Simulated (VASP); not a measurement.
# BIr (P-6m2) in VASP: notebook, part 2 of 3

VASP 6.6.1. Earlier steps stand in the parts before.

**4. Relaxation of cell and atoms, PBEsol, target pressure 30 GPa, at which the enthalpy is minimised**

This run uses another cell than the first one, of 9.82 Å³/atom.

File INCAR:

```
ALGO     = Normal         # electronic algorithm
EDIFF    = 1E-6           # SCF threshold, eV
EDIFFG   = -0.008         # ionic threshold
ENCUT    = 600            # plane-wave cutoff, eV
GGA      = PS             # functional
IBRION   = 2              # ionic algorithm
ISIF     = 3              # what is computed and relaxed
ISMEAR   = 0              # smearing method
LASPH    = T              # aspherical terms in the spheres
LCHARG   = F              # write CHGCAR
LREAL    = F              # projectors in reciprocal space
LWAVE    = F              # write WAVECAR
NELM     = 100            # most SCF steps
NSW      = 70             # ionic steps
PREC     = Accurate       # precision mode
PSTRESS  = 300.0        
SIGMA    = 0.1            # smearing width, eV
```

File KPOINTS:

```
k-points
0
Gamma
  15 15 16
```

File POSCAR:

```
BIr
1.0
    2.9318139385      0.0000000000      0.0000000000
   -1.4659069692      2.5390253499      0.0000000000
    0.0000000000      0.0000000000      2.6392361847
B Ir
1 1
Direct
    0.3333333333      0.6666666667      0.5000000000
    0.0000000000      0.0000000000      0.0000000000
```

Potentials or basis: VASP PAW PBE potentials, release 64 (B, Ir).

Launch:

```console
$ cat potpaw_PBE.64/B/POTCAR potpaw_PBE.64/Ir/POTCAR > POTCAR
$ mpirun -np 1 vasp_std > vasp.out
```

OUTCAR:

```text
EDIFF = 1E-6
   EDIFFG = -0.008
   ENCUT = 600
   GGA = PS
   IBRION = 2
   ISIF = 3
   ISMEAR = 0
   LASPH = T
   LREAL = F
   NELM = 100
   NSW = 70
   PREC = Accurate
   PSTRESS = 300.0

 ion  position               nearest neighbor table
   1  0.333  0.667  0.500-   2 2.15   2 2.15   2 2.15   2 2.15   2 2.15   2 2.15
   2  0.000  0.000  0.000-   1 2.15   1 2.15   1 2.15   1 2.15   1 2.15   1 2.15

  LATTYP: Found a hexagonal cell.
 ALAT       =     2.9318139385
 C/A-ratio  =     0.9002058930

  Lattice vectors:

 A1 = (   2.9318139385,   0.0000000000,   0.0000000000)
 A2 = (  -1.4659069692,   2.5390253499,   0.0000000000)
 A3 = (   0.0000000000,   0.0000000000,   2.6392361847)

Analysis of symmetry for initial positions (statically):
=====================================================================
 Subroutine PRICEL returns:
 Original cell was already a primitive cell.

 Routine SETGRP: Setting up the symmetry group for a
 hexagonal supercell.

 Subroutine GETGRP returns: Found 12 space group operations
 (whereof 12 operations were pure point group operations)
 out of a pool of 24 trial point group operations.

The static configuration has the point symmetry D_3h.

Analysis of symmetry for dynamics (positions and initial velocities):
=====================================================================
 Subroutine PRICEL returns:
 Original cell was already a primitive cell.

 Routine SETGRP: Setting up the symmetry group for a
 hexagonal supercell.

 Subroutine GETGRP returns: Found 12 space group operations
 (whereof 12 operations were pure point group operations)
 out of a pool of 24 trial point group operations.

The dynamic configuration has the point symmetry D_3h.

 Subroutine INISYM returns: Found 12 space group operations
 (whereof 12 operations are pure point group operations),
 and found     1 'primitive' translations

----------------------------------------------------------------------------------------

                                     Primitive cell

  volume of cell :      19.6463

  direct lattice vectors                    reciprocal lattice vectors
     2.931813938  0.000000000  0.000000000     0.341085765  0.196925958  0.000000000
    -1.465906969  2.539025350  0.000000000     0.000000000  0.393851916  0.000000000
     0.000000000  0.000000000  2.639236185     0.000000000  0.000000000  0.378897503

  length of vectors
     2.931813938  2.931813938  2.639236185     0.393851916  0.393851916  0.378897503

  position of ions in fractional coordinates (direct lattice)
     0.333333333  0.666666667  0.500000000
     0.000000000  0.000000000  0.000000000

  ion indices of the primitive-cell ions
   primitive index   ion index
                 1           1
                 2           2

----------------------------------------------------------------------------------------

 KPOINTS: k-points

Automatic generation of k-mesh.
 Grid dimensions read from file:
 generate k-points for:   15   15   16

 Generating k-lattice:

[... 47 lines left out ...]
   dimension x,y,z NGXF=    48 NGYF=   48 NGZF=   48
   ions per type =               1   1
   NGX,Y,Z   is equivalent  to a cutoff of  13.61, 13.61, 15.12 a.u.
   NGXF,Y,Z  is equivalent  to a cutoff of  27.22, 27.22, 30.24 a.u.
 SYSTEM =  unknown system
   PREC   = accura    normal or accurate (medium, high low for compatibility)
   ISTART =      0    job   : 0-new  1-cont  2-samecut
   ICHARG =      2    charge: 1-file 2-atom 10-const
   ISPIN  =      1    spin polarized calculation?
   LNONCOLLINEAR =      F non collinear calculations
   LSORBIT =      F    spin-orbit coupling
   LASPH  =      T    aspherical Exc in radial PAW
   ENCUT  =  600.0 eV  44.10 Ry    6.64 a.u.   5.86  5.86  5.27*2*pi/ulx,y,z
   NELM   =    100;   NELMIN=  2; NELMDL= -5     # of ELM steps
   EDIFF  = 0.1E-05   stopping-criterion for ELM
   LREAL  =      F    real-space projection
   EDIFFG = -.8E-02   stopping-criterion for IOM
   NSW    =     70    number of steps for IOM
   IBRION =      2    ionic relax: 0-MD 1-quasi-New 2-CG
   NFREE  =      1    steps in history (QN), initial steepest desc. (CG)
   ISIF   =      3    stress and relaxation
   ISYM   =      2    0-nonsym 1-usesym 2-fastsym
   POTIM  = 0.5000    time-step for ionic-motion
   TEBEG  =    0.0;   TEEND  =   0.0 temperature during run
   PSTRESS=  300.0 pullay stress
   NELECT =      12.0000    total number of electrons
   NUPDOWN=      -1.0000    fix difference up-down
   EMIN   =  10.00;   EMAX   =-10.00  energy-range for DOS
   EFERMI =   0.00;   METHOD = LEGACY
   ISMEAR =     0;   SIGMA  =   0.10  broadening in eV -4-tet -1-fermi 0-gaus
   EFERMI_NEDOS =   21; number of points for ismear=-14 and -15
   IALGO  =     38    algorithm
   IMIX   =      4    mixing-type and parameters
     AMIX     =   0.40;   BMIX     =  1.00
     AMIX_MAG =   1.60;   BMIX_MAG =  1.00
  volume/ion in A,a.u.               =       9.82        66.29
  Fermi-wavevector in a.u.,A,eV,Ry     =   1.389018  2.624864 26.250703  1.929372
  Thomas-Fermi vector in A             =   2.513089
   LORBIT       =      0    0 simple, 1 ext, 2 COOP (PROOUT), +10 PAW based schemes
   GGA     = PS    functional components
   LHFCALC =     F    Hartree Fock is set to
   AEXX    =    0.0000 exact exchange contribution
   IVDW    =     0    specifies the selected vdW correction
   LEPSILON=     F    determine dielectric tensor
   LRPA    =     F    only Hartree local field effects (RPA)
 conjugate gradient relaxation of ions
 non-spin polarized calculation
 Gauss-broadening in eV      SIGMA  =   0.10
  energy-cutoff  :      600.00
  volume of cell :       19.65
 maximum number of plane-waves:       678
 NGX is ok and might be reduce to    24
   NGX = 11   NGY = 11   NGZ = 11

--------------------------------------- Ionic step        1  -------------------------------------------

 number of electron      12.0000001 magnetization

 Free energy of the ion-electron system (eV)
  ---------------------------------------------------
  ext. energy  EPLUGINS =         0.00000000
  ---------------------------------------------------
  free energy    TOTEN  =       -17.12147819 eV

  energy without entropy =      -17.11820539  energy(sigma->0) =      -17.11984179

------------------------ aborting loop because EDIFF is reached ----------------------------------------

  FORCE on cell =-STRESS in cart. coord.  units (eV):
  Direction    XX          YY          ZZ          XY          YZ          ZX
  --------------------------------------------------------------------------------------
  -------------------------------------------------------------------------------------
  Total        3.9311797      3.9311797      4.4819786      0.0000000      0.0000000      0.0000000
  in kB      320.5913363    320.5913363    365.5094940      0.0000000      0.0000000      0.0000000
  external PRESSURE =      35.5640555 kB  Pullay stress =     300.0000000 kB
[... 177 lines left out ...]
--------------------------------------- Ionic step        6  -------------------------------------------

 number of electron      12.0000001 magnetization

 Free energy of the ion-electron system (eV)
  ---------------------------------------------------
  ext. energy  EPLUGINS =         0.00000000
  ---------------------------------------------------
  free energy    TOTEN  =       -17.14753623 eV

  energy without entropy =      -17.14402331  energy(sigma->0) =      -17.14577977

 E-fermi :  10.6486     XC(G=0): -13.7444

 val. band max:       10.6454064862   @ k =   0.4000   0.2000   0.3750
 cond. band min:      10.6561521527   @ k =   0.3333   0.2667   0.1250
 fundamental gap:      0.0107456664
 Fermi energy:        10.6485697157

 k-point     1 :       0.0000    0.0000    0.0000
  band No.  band energies     occupation
      1      -3.7290      2.00000
      2       3.2723      2.00000
      3       4.8759      2.00000
      4       4.8759      2.00000
      5       9.3109      2.00000
      6       9.3109      2.00000
      7      12.8997      0.00000
      8      16.6006      0.00000
      9      16.6006      0.00000
     10      19.1159      0.00000
[... 287 lines left out ...]
 k-point    24 :       0.4000    0.2000    0.0000
  band No.  band energies     occupation
      1       0.5414      2.00000
      2       2.1133      2.00000
      3       4.3756      2.00000
      4       6.1567      2.00000
      5       8.2024      2.00000
      6       8.9768      2.00000
      7       9.8153      2.00000
      8      11.8015      0.00000
      9      18.8710      0.00000
     10      23.3927      0.00000

 [... further k-points ...]

------------------------ aborting loop because EDIFF is reached ----------------------------------------

  FORCE on cell =-STRESS in cart. coord.  units (eV):
  Direction    XX          YY          ZZ          XY          YZ          ZX
  --------------------------------------------------------------------------------------
  -------------------------------------------------------------------------------------
  Total        3.7052616      3.7052616      3.7096802      0.0000000      0.0000000      0.0000000
  in kB      300.2438600    300.2438600    300.6019027      0.0000000      0.0000000      0.0000000
  external PRESSURE =       0.3632076 kB  Pullay stress =     300.0000000 kB
[... 21 lines left out ...]
  energy  without entropy=      -17.1440233063  energy(sigma->0) =      -17.14577977

  enthalpy is  TOTEN    =       -13.4452840186 eV   P V=        3.7022522098

 reached required accuracy - stopping structural energy minimisation
```

Run time: 85 s. Hardware: 1 thread of Intel Xeon 8481C, shared host; peak memory 0.21 GiB.

Results:

- Free energy: -17.1475 eV
- Relaxed volume: 9.89 Å³/atom
- Relaxed cell: a = 2.932 Å, b = 2.932 Å, c = 2.655 Å, α = 90.00°, β = 90.00°, γ = 120.00°
- Space group after relaxing (to 0.1 Å): P-6m2 (No. 187)
- Energy change on relaxing (the run minimises the enthalpy): -13.0 meV/atom
- Ionic steps: 6
- Pressure after relaxing: 30.0 GPa
- Band gap on the k mesh: zero (bands 6 and 7 overlap by 1.42 eV)

Step by step:
```
step  energy change (eV)  largest force (eV/Å)  pressure (GPa)  volume (Å³)
   1              0.0000                0.0000           33.56        19.65
   2             -0.0993                0.0000           18.46        20.27
   3             -0.0315                0.0000           29.53        19.80
   4             -0.0309                0.0000           29.61        19.80
   5             -0.0232                0.0000           30.33        19.76
   6             -0.0261                0.0000           30.04        19.77
```

Final structure:
```
B Ir
1.0
     2.93223    0.00000    0.00000
    -1.46612    2.53939    0.00000
     0.00000    0.00000    2.65539
B Ir
1 1
Direct
  0.33333 0.66667 0.50000
  0.00000 0.00000 0.00000
```

Caveat: the cell is relaxed towards a set pressure, so the run minimises the enthalpy, not the energy; the PAW data sets were made with another functional, which shifts forces and pressure a little; spin-orbit coupling is left out, which moves the levels of the heavy elements.

**5. Relaxation of cell and atoms, PBEsol, target pressure 15 GPa, at which the enthalpy is minimised**

This run uses another cell than the first one, of 10.19 Å³/atom.

File INCAR:

```
SYSTEM = BIr
PREC = Accurate
ENCUT = 600
EDIFF = 1E-7
ISMEAR = 0
SIGMA = 0.1
LREAL = .False.
LASPH = .True.
NELM = 60
ALGO = Normal
ISIF = 3
LWAVE = .False.
LCHARG = .False.
GGA = PS
IBRION = 2
NSW = 70
EDIFFG = -0.008
PSTRESS = 150.0
```

File KPOINTS:

```
Automatic mesh
0
Gamma
  15 15 16
  0 0 0
```

File POSCAR:

```
BIr
1.0
    2.9715628778      0.0000000000      0.0000000000
   -1.4857814389      2.5734489411      0.0000000000
    0.0000000000      0.0000000000      2.6650997870
B Ir
1 1
Direct
    0.3333333333      0.6666666667      0.5000000000
    0.0000000000      0.0000000000      0.0000000000
```

Launch:

```console
$ cat potpaw_PBE.64/B/POTCAR potpaw_PBE.64/Ir/POTCAR > POTCAR
$ mpirun -np 1 vasp_std > vasp.out
```

It took 96 s on 1 thread of Intel Xeon 8481C, shared host; peak memory 0.21 GiB.

It converged, with:

```
Free energy                                                : -17.2470 eV
Relaxed volume                                             : 10.24 Å³/atom
Relaxed cell                                               : a = 2.974 Å, b = 2.974 Å, c = 2.675 Å, α = 90.00°, β = 90.00°, γ = 120.00°
Space group after relaxing (to 0.1 Å)                      : P-6m2 (No. 187)
Energy change on relaxing (the run minimises the enthalpy) : -5.4 meV/atom
Ionic steps                                                : 6
Pressure after relaxing                                    : 15.0 GPa
Band gap on the k mesh                                     : zero (bands 6 and 7 overlap by 1.34 eV)
```

The path:
| step | energy change (eV) | largest force (eV/Å) | pressure (GPa) | volume (Å³) |
| --- | --- | --- | --- | --- |
| 1 | 0.0000 | 0.0000 | 17.37 | 20.38 |
| 2 | -0.0350 | 0.0000 | 8.28 | 20.83 |
| 3 | -0.0121 | 0.0000 | 14.85 | 20.50 |
| 4 | -0.0119 | 0.0000 | 14.90 | 20.50 |
| 5 | -0.0105 | 0.0000 | 15.10 | 20.48 |
| 6 | -0.0109 | 0.0000 | 15.04 | 20.48 |

Final structure:
```yaml
crystal:
  lattice:
    - [2.97357, 0.00000, 0.00000]
    - [-1.48679, 2.57519, 0.00000]
    - [0.00000, 0.00000, 2.67515]
  atoms:
    - { symbol: B, position: [0.33333, 0.66667, 0.50000] }
    - { symbol: Ir, position: [0.00000, 0.00000, 0.00000] }
```

Levels at points of the mesh, in eV from the Fermi level:
```csv
k point,band 3,band 4,band 5,band 6,band 7,band 8,band 9,band 10
"(0.00, 0.00, 0.00)",-5.49,-5.49,-1.24,-1.24,2.43,5.86,5.86,8.40
"(0.00, 0.00, 0.50)",-4.83,-4.83,-3.75,-3.75,1.54,4.66,4.66,9.93
```

Caveat: the cell is relaxed towards a set pressure, so the run minimises the enthalpy, not the energy; the PAW data sets were made with another functional, which shifts forces and pressure a little; spin-orbit coupling is left out, which moves the levels of the heavy elements.

[end of part 2 of 3]

The gap in the log of VASP goes by the Fermi energy; the results here count the filled bands.